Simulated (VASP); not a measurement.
# LiBe (Pm-3m) in VASP: a series of runs

One crystal, LiBe, is run at these levels: PBE, RPBE; tasks: single point.

All numbers are computed with VASP 6.6.1; they aren't measurements. Logs are shortened: lines on timing, memory, paths and dates and some standing lists are left out, and cuts for length are marked.

## 1. The crystal as given

The structure is cubic, space group Pm-3m (No. 221). The conventional cell has a = 2.811 Å, b = 2.811 Å, c = 2.811 Å, α = 90.00°, β = 90.00°, γ = 90.00°. Around Be (site symmetry m-3m) lie 8 Li at 2.43 Å. Li (site symmetry m-3m) is surrounded by 8 Be at 2.43 Å.

The cell comes from a database or a generator and needn't be the stable form of this composition.

## 2. Single point, PBE

Contents of INCAR:

```
SYSTEM = LiBe
PREC = Accurate ; ENCUT = 520
EDIFF = 1E-7 ; ISMEAR = -1
SIGMA = 0.04 ; LREAL = .False.
LASPH = .True. ; NELM = 60
ALGO = Fast ; ISIF = 2
LWAVE = .False. ; LCHARG = .True.
GGA = PE ; LELF = .True.
LVHAR = .True. ; NBANDS = 10
```

Contents of KPOINTS:

```
regular mesh
0
Gamma
  5 5 5
  0 0 0
```

Contents of POSCAR:

```
LiBe
1.0
    2.8111530000      0.0000000000      0.0000000000
    0.0000000000      2.8111530000      0.0000000000
    0.0000000000      0.0000000000      2.8111530000
Be Li
1 1
Direct
    0.5000000000      0.5000000000      0.5000000000
    0.0000000000      0.0000000000      0.0000000000
```

Potentials or basis: VASP PAW PBE potentials, release 64 (Be, Li_sv).

Launch:

```bash
cat potpaw_PBE.64/Be/POTCAR potpaw_PBE.64/Li_sv/POTCAR > POTCAR
mpirun -np 1 vasp_std > vasp.out
```

OUTCAR:

```text
SYSTEM = LiBe
   PREC = Accurate
   ENCUT = 520
   EDIFF = 1E-7
   ISMEAR = -1
   LREAL = .False.
   LASPH = .True.
   NELM = 60
   ISIF = 2
   GGA = PE

 ion  position               nearest neighbor table
   1  0.500  0.500  0.500-   2 2.43   2 2.43   2 2.43   2 2.43   2 2.43   2 2.43   2 2.43   2 2.43

   2  0.000  0.000  0.000-   1 2.43   1 2.43   1 2.43   1 2.43   1 2.43   1 2.43   1 2.43   1 2.43

  LATTYP: Found a simple cubic cell.
 ALAT       =     2.8111530000

  Lattice vectors:

 A1 = (   2.8111530000,   0.0000000000,   0.0000000000)
 A2 = (   0.0000000000,   2.8111530000,   0.0000000000)
 A3 = (   0.0000000000,   0.0000000000,   2.8111530000)

Analysis of symmetry for initial positions (statically):
=====================================================================
 Subroutine PRICEL returns:
 Original cell was already a primitive cell.

 Routine SETGRP: Setting up the symmetry group for a
 simple cubic supercell.

 Subroutine GETGRP returns: Found 48 space group operations
 (whereof 48 operations were pure point group operations)
 out of a pool of 48 trial point group operations.

The static configuration has the point symmetry O_h .

Analysis of symmetry for dynamics (positions and initial velocities):
=====================================================================
 Subroutine PRICEL returns:
 Original cell was already a primitive cell.

 Routine SETGRP: Setting up the symmetry group for a
 simple cubic supercell.

 Subroutine GETGRP returns: Found 48 space group operations
 (whereof 48 operations were pure point group operations)
 out of a pool of 48 trial point group operations.

The dynamic configuration has the point symmetry O_h .

 Subroutine INISYM returns: Found 48 space group operations
 (whereof 48 operations are pure point group operations),
 and found     1 'primitive' translations

----------------------------------------------------------------------------------------

                                     Primitive cell

  volume of cell :      22.2154

  direct lattice vectors                    reciprocal lattice vectors
     2.811153000  0.000000000  0.000000000     0.355725925  0.000000000  0.000000000
     0.000000000  2.811153000  0.000000000     0.000000000  0.355725925  0.000000000
     0.000000000  0.000000000  2.811153000     0.000000000  0.000000000  0.355725925

  length of vectors
     2.811153000  2.811153000  2.811153000     0.355725925  0.355725925  0.355725925

  position of ions in fractional coordinates (direct lattice)
     0.500000000  0.500000000  0.500000000
     0.000000000  0.000000000  0.000000000

  ion indices of the primitive-cell ions
   primitive index   ion index
                 1           1
                 2           2

----------------------------------------------------------------------------------------

 KPOINTS: regular mesh

Automatic generation of k-mesh.
 Grid dimensions read from file:
 generate k-points for:    5    5    5

 Generating k-lattice:

  Cartesian coordinates                     Fractional coordinates (reciprocal lattice)
     0.071145185  0.000000000  0.000000000     0.200000000  0.000000000  0.000000000
     0.000000000  0.071145185  0.000000000     0.000000000  0.200000000  0.000000000
     0.000000000  0.000000000  0.071145185     0.000000000  0.000000000  0.200000000

  Length of vectors
     0.071145185  0.071145185  0.071145185

  Shift w.r.t. Gamma in fractional coordinates (k-lattice)
     0.000000000  0.000000000  0.000000000

 Subroutine IBZKPT returns following result:
 ===========================================

 Found     10 irreducible k-points:

 Following reciprocal coordinates:
            Coordinates               Weight
  0.000000  0.000000  0.000000      1.000000
  0.200000  0.000000  0.000000      6.000000
  0.400000  0.000000  0.000000      6.000000
  0.200000  0.200000  0.000000     12.000000
  0.400000  0.200000  0.000000     24.000000
  0.400000  0.400000  0.000000     12.000000
  0.200000  0.200000  0.200000      8.000000
  0.400000  0.200000  0.200000     24.000000
  0.400000  0.400000  0.200000     24.000000
  0.400000  0.400000  0.400000      8.000000
   k-points           NKPTS =     10   k-points in BZ     NKDIM =     10   number of bands    NBANDS=     10
   number of dos      NEDOS =    301   number of ions     NIONS =      2
   total plane-waves  NPLWV =  13824
   dimension x,y,z NGX =    24 NGY =   24 NGZ =   24
   dimension x,y,z NGXF=    48 NGYF=   48 NGZF=   48
   ions per type =               1   1
   NGX,Y,Z   is equivalent  to a cutoff of  14.19, 14.19, 14.19 a.u.
   NGXF,Y,Z  is equivalent  to a cutoff of  28.39, 28.39, 28.39 a.u.
 SYSTEM =  LiBe
   PREC   = accura    normal or accurate (medium, high low for compatibility)
   ISTART =      0    job   : 0-new  1-cont  2-samecut
   ICHARG =      2    charge: 1-file 2-atom 10-const
   ISPIN  =      1    spin polarized calculation?
   LNONCOLLINEAR =      F non collinear calculations
   LSORBIT =      F    spin-orbit coupling
   LASPH  =      T    aspherical Exc in radial PAW
   ENCUT  =  520.0 eV  38.22 Ry    6.18 a.u.   5.23  5.23  5.23*2*pi/ulx,y,z
   NELM   =     60;   NELMIN=  2; NELMDL= -5     # of ELM steps
   EDIFF  = 0.1E-06   stopping-criterion for ELM
   LREAL  =      F    real-space projection
   EDIFFG = 0.1E-05   stopping-criterion for IOM
   NSW    =      0    number of steps for IOM
   IBRION =     -1    ionic relax: 0-MD 1-quasi-New 2-CG
   NFREE  =      0    steps in history (QN), initial steepest desc. (CG)
   ISIF   =      2    stress and relaxation
   ISYM   =      2    0-nonsym 1-usesym 2-fastsym
   POTIM  = 0.5000    time-step for ionic-motion
   TEBEG  =    0.0;   TEEND  =   0.0 temperature during run
   PSTRESS=    0.0 pullay stress
   NELECT =       5.0000    total number of electrons
   NUPDOWN=      -1.0000    fix difference up-down
   EMIN   =  10.00;   EMAX   =-10.00  energy-range for DOS
   EFERMI =   0.00;   METHOD = LEGACY
   ISMEAR =    -1;   SIGMA  =   0.04  broadening in eV -4-tet -1-fermi 0-gaus
   EFERMI_NEDOS =   21; number of points for ismear=-14 and -15
   IALGO  =     68    algorithm
   IMIX   =      4    mixing-type and parameters
     AMIX     =   0.40;   BMIX     =  1.00
     AMIX_MAG =   1.60;   BMIX_MAG =  1.00
  volume/ion in A,a.u.               =      11.11        74.96
  Fermi-wavevector in a.u.,A,eV,Ry     =   0.995819  1.881825 13.492288  0.991655
  Thomas-Fermi vector in A             =   2.127865
   LORBIT       =      0    0 simple, 1 ext, 2 COOP (PROOUT), +10 PAW based schemes
   GGA     = PE    functional components
   LHFCALC =     F    Hartree Fock is set to
   AEXX    =    0.0000 exact exchange contribution
   IVDW    =     0    specifies the selected vdW correction
   LEPSILON=     F    determine dielectric tensor
   LRPA    =     F    only Hartree local field effects (RPA)
 non-spin polarized calculation
 RMM-DIIS sequential band-by-band and
  energy-cutoff  :      520.00
  volume of cell :       22.22
 maximum number of plane-waves:       619
 NGX is ok and might be reduce to    24
   NGX = 11   NGY = 11   NGZ = 11

 number of electron       5.0000006 magnetization

 Free energy of the ion-electron system (eV)
  ---------------------------------------------------
  ext. energy  EPLUGINS =         0.00000000
  ---------------------------------------------------
  free energy    TOTEN  =        -4.90326942 eV

  energy without entropy =       -4.89840687  energy(sigma->0) =       -4.90083815

 E-fermi :   2.7309     XC(G=0):  -9.1537

 val. band max:        2.7284421174   @ k =   0.4000   0.4000   0.4000
 cond. band min:       2.8954140729   @ k =   0.4000   0.4000   0.2000
 fundamental gap:      0.1669719555
 Fermi energy:         2.7308924803

 k-point     1 :       0.0000    0.0000    0.0000
  band No.  band energies     occupation
      1     -41.7368      2.00000
      2      -3.6020      2.00000
      3       9.0832      0.00000
      4       9.0832      0.00000
      5       9.0832      0.00000
      6      13.6202      0.00000
      7      13.6202      0.00000
      8      21.6021      0.00000
      9      22.6411      0.00000
     10      22.6411      0.00000

 k-point     2 :       0.2000    0.0000    0.0000
  band No.  band energies     occupation
      1     -41.7299      2.00000
      2      -3.0884      2.00000
      3       5.4551      0.00000
      4       9.7252      0.00000
      5       9.7252      0.00000
      6      14.3716      0.00000
      7      17.8407      0.00000
      8      20.3302      0.00000
      9      20.3302      0.00000
     10      21.8254      0.00000

 k-point     3 :       0.4000    0.0000    0.0000
  band No.  band energies     occupation
      1     -41.7190      2.00000
      2      -1.5901      2.00000
      3       1.6054      2.00000
      4      11.3618      0.00000
      5      11.3618      0.00000
      6      16.5798      0.00000
      7      16.6319      0.00000
      8      16.6319      0.00000
      9      19.1767      0.00000
     10      20.6218      0.00000

 k-point     4 :       0.2000    0.2000    0.0000
  band No.  band energies     occupation
      1     -41.7234      2.00000
      2      -2.5697      2.00000
      3       5.0424      0.00000
      4       7.4095      0.00000
      5      10.3489      0.00000
      6      16.3007      0.00000
      7      17.8705      0.00000
      8      19.7399      0.00000
      9      19.7691      0.00000
     10      22.1055      0.00000
[... 40 lines left out ...]
 k-point     8 :       0.4000    0.2000    0.2000
  band No.  band energies     occupation
      1     -41.7064      2.00000
      2      -0.5032      2.00000
      3       2.4142      1.99927
      4       7.6585      0.00000
      5      10.4027      0.00000
      6      12.2948      0.00000
      7      15.1701      0.00000
      8      17.8757      0.00000
      9      20.2781      0.00000
     10      23.0978      0.00000

 k-point     9 :       0.4000    0.4000    0.2000
  band No.  band energies     occupation
      1     -41.6964      2.00000
      2       1.0572      2.00000
      3       2.8954      0.03219
      4       5.5437      0.00000
      5       9.5490      0.00000
      6      11.1852      0.00000
      7      14.2233      0.00000
      8      15.1634      0.00000
      9      19.2955      0.00000
     10      26.3237      0.00000

 k-point    10 :       0.4000    0.4000    0.4000
  band No.  band energies     occupation
      1     -41.6869      2.00000
      2       2.7284      1.03062
      3       4.8760      0.00000
      4       4.8760      0.00000
      5       9.3208      0.00000
      6       9.4187      0.00000
      7       9.4187      0.00000
      8      11.7105      0.00000
      9      18.9654      0.00000
     10      31.4023      0.00000

------------------------ aborting loop because EDIFF is reached ----------------------------------------

  FORCE on cell =-STRESS in cart. coord.  units (eV):
  Direction    XX          YY          ZZ          XY          YZ          ZX
  --------------------------------------------------------------------------------------
  -------------------------------------------------------------------------------------
  Total        0.1342171      0.1342171      0.1342171     -0.0000000      0.0000000     -0.0000000
  in kB        9.6797722      9.6797722      9.6797722     -0.0000000      0.0000000     -0.0000000
  external PRESSURE =       9.6797722 kB  Pullay stress =       0.0000000 kB

 VOLUME and BASIS-vectors are now :
 -----------------------------------------------------------------------------
  energy-cutoff  :      520.00
  volume of cell :       22.22
      direct lattice vectors                 reciprocal lattice vectors
     2.811153000  0.000000000  0.000000000     0.355725925  0.000000000  0.000000000
     0.000000000  2.811153000  0.000000000     0.000000000  0.355725925  0.000000000
     0.000000000  0.000000000  2.811153000     0.000000000  0.000000000  0.355725925

 POSITION                                       TOTAL-FORCE (eV/Angst)
 -----------------------------------------------------------------------------------
      1.40558      1.40558      1.40558         0.000000      0.000000      0.000000
      0.00000      0.00000      0.00000         0.000000      0.000000      0.000000
 -----------------------------------------------------------------------------------
    total drift:                               -0.000000      0.000000      0.000000

  FREE ENERGIE OF THE ION-ELECTRON SYSTEM (eV)
  ---------------------------------------------------
  free  energy   TOTEN  =        -4.9032694215 eV

  energy  without entropy=       -4.8984068736  energy(sigma->0) =       -4.90083815
```

It took 4 s on 1 thread of Intel Xeon 6975P-C (Granite Rapids), shared host; peak memory 0.13 GiB.

What came out:

- Free energy: -4.9033 eV
- Band gap on the k mesh: none (metal or under the smearing width)

Levels at points of the mesh, in eV from the Fermi level:
| k point | band 1 | band 2 | band 3 | band 4 | band 5 |
| --- | --- | --- | --- | --- | --- |
| (0.00, 0.00, 0.00) | -44.47 | -6.33 | 6.35 | 6.35 | 6.35 |

Caveat: the k mesh is coarse (spacing up to 0.45 Å⁻¹), so the values aren't converged; the cutoff is under 1.25 times the usual one of these potentials, so pressure, stress and relaxed cells hold a basis-set (Pulay) error.

## 3. Single point, RPBE

Contents of INCAR:

```
SYSTEM = LiBe
ALGO = Normal
EDIFF = 1E-6
ENCUT = 520
GGA = RP
ISIF = 2
ISMEAR = 0
LASPH = .True.
LCHARG = .False.
LREAL = .False.
LWAVE = .False.
NBANDS = 10
NELM = 60
PREC = Accurate
SIGMA = 0.1
```

Contents of KPOINTS:

```
k-points
0
Gamma
  9 9 9
  0 0 0
```

POSCAR is that of step 2.

Potentials or basis: VASP PAW PBE potentials, release 64 (Be, Li_sv).

Launch:

```bash
cat potpaw_PBE.64/Be/POTCAR potpaw_PBE.64/Li_sv/POTCAR > POTCAR
mpirun -np 1 vasp_std > vasp.out
```

Run time: 3.6 s. Hardware: 1 thread of Intel Xeon 6975P-C (Granite Rapids), shared host; peak memory 0.13 GiB.

Results (log left out):

```yaml
Free_energy: -4.5542 eV
Band_gap_on_the_k_mesh: none (metal or under the smearing width)
```

Levels at points of the mesh, in eV from the Fermi level:
| k point | band 1 | band 2 | band 3 | band 4 | band 5 | band 6 | band 7 |
| --- | --- | --- | --- | --- | --- | --- | --- |
| (0.00, 0.00, 0.00) | -44.92 | -6.61 | 6.20 | 6.20 | 6.20 | 10.58 | 10.58 |

Caveat: the cutoff is under 1.25 times the usual one of these potentials, so pressure, stress and relaxed cells hold a basis-set (Pulay) error; the PAW data sets were made with another functional, which shifts forces and pressure a little.
